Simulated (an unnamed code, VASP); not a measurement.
# Ga13P9O42 (amorphous 59Ga2O3-41P2O5 (mol %)): VASP beside the unnamed code

Wanted: the spread between two codes on one cell, functional and k mesh. Of the first pair: The structure shown is the start of the unnamed-code relaxation below; VASP solves that cell, so the two are compared at the walk's first step.

Method: plane waves, with VASP 6.6.1 beside it; PBE, in the unnamed code.

### 1. Set-up

The cell holds 128 atoms: 26 Ga, 18 P and 84 O. Cell: a = 11.458 Å, b = 11.458 Å, c = 11.458 Å, α = 90.0°, β = 90.0°, γ = 90.0°. As first built, before any earlier steps moved the atoms or strained the cell (in the runner's words): 128 atoms (26 Fe, 18 P, 84 O) placed at random at 3.33 g/cm^3, melted at 5000 K for 10 ps at fixed volume with the Morse and Coulomb pair potential with partial charges (Pedone, Malavasi, Menziani, Cormack and Segre, J. Phys. Chem. B 110, 11780 (2006)). Quenched from 5000 K to 300 K at 100 K/ps and fixed volume, held 10 ps at zero pressure, then minimised at fixed cell. Then Fe was replaced by Ga and the cell scaled by 1.005 (the potential has no terms for the new elements, so the cell is a start for a DFT relaxation).

### 2. The unnamed code: relaxation, PBE

The unnamed code runs on its default PAW (the set named soft_2) files.

The two programs are compared at the cell with which this relaxation starts, whose forces are those of its first step.

Input file input.yaml:

```yaml
crystal:
  lattice:
    - [11.45846, 0.0, 0.0]
    - [0.0, 11.45846, 0.0]
    - [0.0, 0.0, 11.45846]
  atoms:
    - { symbol: Ga, position: [0.94636, 0.57109, 0.56067] }
    - { symbol: Ga, position: [0.75142, 0.39916, 0.18327] }
    - { symbol: Ga, position: [0.50589, 0.80942, 0.79156] }
    - { symbol: Ga, position: [0.42987, 0.10167, 0.70808] }
    - { symbol: Ga, position: [0.73535, 0.8971, 0.8342] }
    - { symbol: Ga, position: [0.84889, 0.05031, 0.05133] }
    - { symbol: Ga, position: [0.87766, 0.11891, 0.772] }
    - { symbol: Ga, position: [0.64777, 0.60941, 0.42536] }
    - { symbol: Ga, position: [0.22146, 0.70273, 0.86706] }
    - { symbol: Ga, position: [0.56558, 0.89694, 0.56206] }
    - { symbol: Ga, position: [0.2347, 0.98758, 0.45188] }
    - { symbol: Ga, position: [0.49281, 0.47334, 0.87066] }
    - { symbol: Ga, position: [0.49965, 0.74921, 0.03352] }
    - { symbol: Ga, position: [0.45864, 0.39058, 0.60771] }
    - { symbol: Ga, position: [0.19772, 0.4101, 0.78769] }
    - { symbol: Ga, position: [0.49406, 0.10223, 0.41994] }
    - { symbol: Ga, position: [0.07812, 0.53574, 0.02173] }
    - { symbol: Ga, position: [0.73363, 0.64494, 0.97129] }
    - { symbol: Ga, position: [0.78385, 0.4055, 0.91331] }
    - { symbol: Ga, position: [0.63831, 0.1945, 0.87296] }
    - { symbol: Ga, position: [0.27389, 0.25004, 0.46447] }
    - { symbol: Ga, position: [0.13816, 0.39082, 0.25131] }
    - { symbol: Ga, position: [0.34095, 0.17594, 0.22484] }
    - { symbol: Ga, position: [0.25127, 0.78297, 0.16543] }
    - { symbol: Ga, position: [0.05912, 0.85266, 0.98032] }
    - { symbol: Ga, position: [0.83521, 0.04582, 0.33289] }
    - { symbol: P, position: [0.67781, 0.19594, 0.59536] }
    - { symbol: P, position: [0.22217, 0.52163, 0.49624] }
    - { symbol: P, position: [0.09582, 0.0189, 0.21357] }
    - { symbol: P, position: [0.14475, 0.15242, 0.67487] }
[... 92 atom lines left out ...]
    - { symbol: O, position: [0.56264, 0.49444, 0.69984] }
    - { symbol: O, position: [0.75656, 0.73617, 0.1024] }
    - { symbol: O, position: [0.15572, 0.70876, 0.0337] }
    - { symbol: O, position: [0.58842, 0.12809, 0.01979] }
    - { symbol: O, position: [0.71963, 0.58386, 0.57848] }
    - { symbol: O, position: [0.80189, 0.17189, 0.62964] }
kpoints:
  mp_grid: { grid: [1, 1, 1] }
hamiltonian:
  xc: pbe
scf:
  occupations: { method: gaussian, width: 0.05 }
output:
  forces: true
relax:
  f_tol: 0.05
  max_steps: 120
```

Launch:

```bash
$ dft run input.yaml --threads 4 --pin off --max-ram 8192MiB --backend cpu --events-out ev --progress --plain --runs-dir out
```

Numbers of over 12 decimals in the logs are rounded to 6 here.

The log of the run:

```text
Engine: dft, aarch64-unknown-linux-gnu
Pseudopotentials: kind: paw
Pseudopotential: Ga, paw, valence charge 13, recommended cutoff 420 eV (normal), Ga.paw
Pseudopotential: P, paw, valence charge 5, recommended cutoff 420 eV (normal), P.paw
Pseudopotential: O, paw, valence charge 6, recommended cutoff 420 eV (normal), O.paw
Functional definition: PBE
  parameter kappa = 0.804
  parameter beta = 0.066725
  exchange = pbe_x(kappa = kappa, mu = beta*pi^2/3)
  correlation = pbe_c(beta = beta)
Crystal: 128 atoms, lattice volume = 1504.453 Å³
Basis set: ecut = 420 eV, 29423 PW (Γ), exchange–correlation on 160×160×160 points (8 copies of the dense FFT grid, shifted against one another)
Bands: 594, of which v1, the nominal top of the filled ones, is band 466 counted from 1 (465 counted from 0)
Symmetry: 1 space group operations
Space group: P1 (ITA 1), of the structure as read, at distance tolerance 1.1e-4 Å
k-points: 1
Non-local potential: Ga, projectors of the file, l = 0: 2, l = 1: 2, l = 2: 3, l = 3: 1
Non-local potential: P, projectors of the file, l = 0: 2, l = 1: 2, l = 2: 2
Non-local potential: O, projectors of the file, l = 0: 2, l = 1: 2, l = 2: 1
PAW form: soft (Blöchl's): semilocal exchange-correlation on the pseudo side does not see the compensation charge
PAW one-centre angular grid: Ga, 590 points (default); XC on 64 Gauss nodes
PAW one-centre angular grid: P, 110 points (default); XC on 64 Gauss nodes
PAW one-centre angular grid: O, 110 points (default); XC on 64 Gauss nodes
Initial density: superposition of atomic densities (neutral atoms: chi_scale 0, normalization atom), corrected by the library's trained network
Initial wavefunctions: pseudopotential atomic-orbital guess
Functional: x = pbe(κ = 0.804, μ = 0.219515), c = pbe(β = 0.066725)
SCF iter   1: F=—  HF=-159650.161721 eV  |F-HF|=—  |Δ(HF+E_count)|=         —  Δρ=3.62e-3  dr2=2.59e-1  ethr=1.77e-3  ⟨swp⟩=6.0  Hψ=2628  notcnv=0  defer=90
preconditioner: auto → Resta (q_TF=auto, 2.519 Å⁻¹)  ε∞=3.9  [insulator: Δε(μ)=1.746 eV  Ē_g=17.197 eV  σ=0.050 eV  W_gap=1.00  n_scr=436 (ndim 8)  ℏωp=29.2 eV  f_vac=0.112  D(μ)=0.00/eV (n_scr^D=0)  ε∞_Penn≈3.9]
SCF iter   2: F=—  HF=-159650.124440 eV  |F-HF|=—  |Δ(HF+E_count)|=   3.73e-2  Δρ=1.94e-3  dr2=5.93e-2  ethr=2.78e-5  ⟨swp⟩=2.0  Hψ=941  notcnv=0  defer=123
SCF iter   3: F=—  HF=-159650.120784 eV  |F-HF|=—  |Δ(HF+E_count)|=   3.66e-3  Δρ=8.11e-4  dr2=1.50e-2  ethr=6.36e-6  ⟨swp⟩=2.0  Hψ=861  notcnv=0  defer=123
SCF iter   4: F=—  HF=-159650.118743 eV  |F-HF|=—  |Δ(HF+E_count)|=   2.04e-3  Δρ=3.28e-4  dr2=1.62e-3  ethr=1.60e-6  ⟨swp⟩=2.0  Hψ=860  notcnv=0  defer=123
SCF iter   5: F=—  HF=-159650.118648 eV  |F-HF|=—  |Δ(HF+E_count)|=   9.50e-5  Δρ=1.68e-4  dr2=4.34e-4  ethr=1.74e-7  ⟨swp⟩=2.0  Hψ=888  notcnv=0  defer=123
SCF iter   6: F=-159650.118666 eV  HF=-159650.118673 eV  |F-HF|=6.81e-6  |Δ(HF+E_count)|=   2.45e-5  Δρ=5.74e-5  dr2=5.45e-5  ethr=6.71e-9  ⟨swp⟩=3.0  Hψ=2194  notcnv=0
SCF 1 converged in 6 iterations: F = -159650.118666 eV  dr2 = 5.45e-5
  greatest PAW one-centre occupation: 0.998 electrons in one spin orbital (limit 2), on the Ga atom at site 24 (counted from 0), in its partial waves of l = 2
relax step   1: F+E_penalty+E_count = -159650.11866577 eV  Δ(F+E_penalty+E_count) = +0.000e0 eV  max|allowed force component| = 3.332e0 eV/Å  Δτ_max = 0.0000 Å  (6 SCF iters, dr2 threshold 6.25e-5 eV, accepted)
Initial density: handed on by an earlier stage of this run
Initial wavefunctions: those handed on with the density
iter 1 solved again at ethr=2.89e-4 eV; its pass at ethr=3.10e-3 eV (dr2=2.69e0 eV) is discarded
SCF iter   1: F=—  HF=-159655.658822 eV  |F-HF|=—  |Δ(HF+E_count)|=         —  Δρ=2.27e-2  dr2=2.70e0  ethr=2.89e-4  ⟨swp⟩=2.0  Hψ=2241  notcnv=0  defer=123
preconditioner: auto → Resta (q_TF=auto, 2.519 Å⁻¹)  ε∞=3.9  [insulator: Δε(μ)=1.968 eV  Ē_g=17.243 eV  σ=0.050 eV  W_gap=1.00  n_scr=436 (ndim 8)  ℏωp=29.2 eV  f_vac=0.115  D(μ)=0.00/eV (n_scr^D=0)  ε∞_Penn≈3.9]
SCF iter   2: F=—  HF=-159655.038776 eV  |F-HF|=—  |Δ(HF+E_count)|=   6.20e-1  Δρ=1.11e-2  dr2=6.23e-1  ethr=2.89e-4  ⟨swp⟩=3.0  Hψ=850  notcnv=0  defer=123
SCF iter   3: F=—  HF=-159654.979902 eV  |F-HF|=—  |Δ(HF+E_count)|=   5.89e-2  Δρ=2.90e-3  dr2=9.72e-2  ethr=6.68e-5  ⟨swp⟩=3.0  Hψ=886  notcnv=0  defer=123
SCF iter   4: F=—  HF=-159654.964582 eV  |F-HF|=—  |Δ(HF+E_count)|=   1.53e-2  Δρ=8.65e-4  dr2=1.03e-2  ethr=1.04e-5  ⟨swp⟩=2.0  Hψ=1007  notcnv=0  defer=123
SCF iter   5: F=—  HF=-159654.967129 eV  |F-HF|=—  |Δ(HF+E_count)|=   2.55e-3  Δρ=5.60e-4  dr2=3.94e-3  ethr=1.10e-6  ⟨swp⟩=2.0  Hψ=879  notcnv=0  defer=123
SCF iter   6: F=—  HF=-159654.966198 eV  |F-HF|=—  |Δ(HF+E_count)|=   9.31e-4  Δρ=1.04e-4  dr2=2.00e-4  ethr=4.22e-7  ⟨swp⟩=2.0  Hψ=917  notcnv=0  defer=123
[...]
- { symbol: Ga, position: [0.121403, 0.381211, 0.276645] }
    - { symbol: Ga, position: [0.309062, 0.182211, 0.240822] }
    - { symbol: Ga, position: [0.237906, 0.750150, 0.193200] }
    - { symbol: Ga, position: [0.083129, 0.846996, 0.988507] }
    - { symbol: Ga, position: [0.866993, 0.049494, 0.328849] }
    - { symbol: P, position: [0.643933, 0.185991, 0.611548] }
    - { symbol: P, position: [0.186020, 0.528858, 0.514260] }
    - { symbol: P, position: [0.127218, -0.00467694, 0.244871] }
    - { symbol: P, position: [0.125452, 0.179514, 0.691551] }
    - { symbol: P, position: [0.347181, 0.515248, 0.142147] }
    - { symbol: P, position: [0.663436, 0.142660, 0.111967] }
    - { symbol: P, position: [0.489559, 0.409771, 0.353410] }
    - { symbol: P, position: [0.673639, 0.564965, 0.661432] }
    - { symbol: P, position: [0.00758501, 0.641434, 0.276128] }
    - { symbol: P, position: [0.864410, 0.324845, 0.381216] }
    - { symbol: P, position: [0.802261, 0.785342, 0.230029] }
    - { symbol: P, position: [0.299775, 0.738150, 0.605346] }
    - { symbol: P, position: [0.937117, 0.698112, 0.830330] }
    - { symbol: P, position: [0.333798, 0.954046, 0.929040] }
    - { symbol: P, position: [1.016177, 0.283048, 0.049995] }
    - { symbol: P, position: [0.488823, 0.814507, 0.310662] }
    - { symbol: P, position: [0.842114, 0.892343, 0.544031] }
    - { symbol: P, position: [0.340289, 0.205769, 0.976680] }
    - { symbol: O, position: [0.772452, 0.257351, 0.857339] }
    - { symbol: O, position: [0.597791, 0.485998, 0.351163] }
    - { symbol: O, position: [0.00546306, 0.548323, 0.176875] }
    - { symbol: O, position: [0.605879, 0.839475, 0.907768] }
    - { symbol: O, position: [0.224409, 0.099753, 0.739045] }
    - { symbol: O, position: [0.787295, 0.088795, 0.122191] }
    - { symbol: O, position: [1.000342, 0.036640, 0.238709] }
    - { symbol: O, position: [0.146710, 0.883751, 0.165153] }
    - { symbol: O, position: [0.809584, 0.030670, 0.867292] }
    - { symbol: O, position: [0.938956, 0.754414, 0.230083] }
    - { symbol: O, position: [0.432089, 0.206193, 0.879035] }
    - { symbol: O, position: [0.290876, 0.622215, 0.524939] }
    - { symbol: O, position: [0.414299, -0.00691877, 0.569332] }
    - { symbol: O, position: [0.744713, 0.689202, 0.302360] }
    - { symbol: O, position: [0.803643, 0.415024, 0.294119] }
    - { symbol: O, position: [0.226827, 0.717851, 0.714325] }
    - { symbol: O, position: [0.392047, 0.448609, 0.770129] }
    - { symbol: O, position: [0.352088, 0.833455, 0.303110] }
    - { symbol: O, position: [0.531430, 0.923401, 0.381058] }
    - { symbol: O, position: [0.138122, 0.186256, 0.556078] }
    - { symbol: O, position: [0.386940, 0.221130, 0.101891] }
    - { symbol: O, position: [0.080449, 0.580009, 0.574926] }
    - { symbol: O, position: [0.586575, 0.623665, 1.007166] }
    - { symbol: O, position: [0.378862, 0.093534, 0.358622] }
[...]
- { symbol: O, position: [0.845892, 0.908692, 0.677416] }
    - { symbol: O, position: [0.247472, 0.834782, 0.531186] }
    - { symbol: O, position: [0.561584, 0.523757, 0.601277] }
    - { symbol: O, position: [0.763918, 0.771218, 0.102496] }
    - { symbol: O, position: [0.163759, 0.703751, 0.030153] }
    - { symbol: O, position: [0.607732, 0.108043, -0.00614073] }
    - { symbol: O, position: [0.744621, 0.616672, 0.550991] }
    - { symbol: O, position: [0.772886, 0.162586, 0.629550] }
```

The job ended after 11 min (4 threads of Arm Neoverse V2, shared host; peak memory 2.5 GiB).

### 3. VASP: single point, PBE, start cell, pair 1

The same cell, functional, mesh and smearing now go to VASP, with its own data sets.

Lines of VASP's logs that name or quote its potential files are left out.

Input file INCAR:

```
SYSTEM = Ga13P9O42
PREC = Accurate
ENCUT = 520
EDIFF = 1E-06
NELM = 120
ISMEAR = 0
SIGMA = 0.05
LREAL = Auto
ALGO = Normal
GGA = PE
NBANDS = 560
LORBIT = 11
LWAVE = .FALSE.
LCHARG = .FALSE.
ISIF = 2
LASPH = .TRUE.
GGA_COMPAT = .FALSE.
EFERMI = MIDGAP
NCORE = 4
```

Input file POSCAR:

```
Ga13P9O42
1.0
   11.4584600000      0.0000000000      0.0000000000
    0.0000000000     11.4584600000      0.0000000000
    0.0000000000      0.0000000000     11.4584600000
Ga P O
26 18 84
Direct
    0.9463575384      0.5710889596      0.5606687112
    0.7514186025      0.3991635874      0.1832707013
    0.5058882258      0.8094194159      0.7915636133
    0.4298657935      0.1016716033      0.7080794452
    0.7353518710      0.8971013557      0.8341958693
    0.8488924341      0.0503121711      0.0513332507
    0.8776572070      0.1189077764      0.7719972841
    0.6477659302      0.6094099905      0.4253625705
    0.2214608246      0.7027296862      0.8670624150
    0.5655821114      0.8969442665      0.5620563322
    0.2346999510      0.9875759919      0.4518757320
    0.4928061886      0.4733358584      0.8706580116
    0.4996482948      0.7492106269      0.0335210840
    0.4586392936      0.3905760460      0.6077081912
    0.1977229052      0.4100987393      0.7876887470
    0.4940629020      0.1022301426      0.4199429941
    0.0781169546      0.5357438958      0.0217306689
    0.7336326173      0.6449383250      0.9712910810
    0.7838487895      0.4054995174      0.9133077220
    0.6383056711      0.1945025771      0.8729619862
    0.2738936995      0.2500423268      0.4644690473
    0.1381599273      0.3908204069      0.2513077674
    0.3409533218      0.1759398732      0.2248382418
    0.2512728587      0.7829673447      0.1654323530
    0.0591178919      0.8526625742      0.9803237084
    0.8352082217      0.0458176753      0.3328894110
    0.6778135980      0.1959425612      0.5953592368
    0.2221677259      0.5216320518      0.4962359689
    0.0958243953      0.0189030638      0.2135714572
    0.1447489453      0.1524201332      0.6748725396
[... 92 atom lines left out ...]
    0.5626410530      0.4944381706      0.6998409908
    0.7565589093      0.7361722256      0.1023959590
    0.1557190059      0.7087601650      0.0337043547
    0.5884211316      0.1280887659      0.0197932357
    0.7196342266      0.5838568185      0.5784808779
    0.8018878628      0.1718904635      0.6296395851
```

Input file KPOINTS:

```
Automatic mesh
0
Gamma
1 1 1
0 0 0
```

Potentials, in the order of the species: Ga_d, P and O (PBE family, release 64).

Launch:

```bash
$ mpirun -np 16 vasp_gam
```

The log of the run:

```text
[banner, memory and clock lines left out]
running   16 mpi-ranks, on    1 nodes
[...]
LDA part: xc-table for (Slater+PW92), standard interpolation
 POSCAR, INCAR and KPOINTS ok, starting setup
[...]
entering main loop
       N       E                     dE             d eps       ncg     rms          rms(c)
DAV:   1     0.267753216035E+05    0.26775E+05   -0.34400E+05  1136   0.284E+03
DAV:   2     0.619253679696E+04   -0.20583E+05   -0.19500E+05  1120   0.886E+02
DAV:   3    -0.119043707943E+03   -0.63116E+04   -0.59212E+04  1544   0.369E+02
DAV:   4    -0.914750504787E+03   -0.79571E+03   -0.78229E+03  1576   0.141E+02
[...]
DAV:  17    -0.823567363136E+03   -0.31085E-05   -0.99414E-05  1792   0.472E-02    0.972E-03
DAV:  18    -0.823567365465E+03   -0.23289E-05   -0.43439E-05  1344   0.213E-02    0.609E-03
DAV:  19    -0.823567365599E+03   -0.13453E-06   -0.95945E-06  1056   0.173E-02
   1 F= -.82356737E+03 E0= -.82356737E+03  d E =-.112831-106
```

From OUTCAR (step 3):

```text
  FREE ENERGIE OF THE ION-ELECTRON SYSTEM (eV)
  ---------------------------------------------------
  free  energy   TOTEN  =      -823.5673655993 eV

  energy  without entropy=     -823.5673655993  energy(sigma->0) =     -823.56736560

[... 2 further parts left out ...]
[key lines of the parts left out:]
E-fermi :   3.7266
```

The run ends at a pressure of -0.40 GPa, with forces up to 3.7 eV/Å.

[end of part 1 of 2]

[Lines on the potential files, build, host, timing and source positions are cut from VASP's logs without a mark.]

[Logs are printed without paths, hosts, clocks, repeated set-up lines and the standing remarks that a program may print on its own settings, such as how far it seeks lower states.]

[Hosts, paths, dates, database ids (printed as entryN), source tags and the programs' standing remarks are cut or masked in the printed files.]

[VASP runs that did not converge can be left out without a line of their own.]
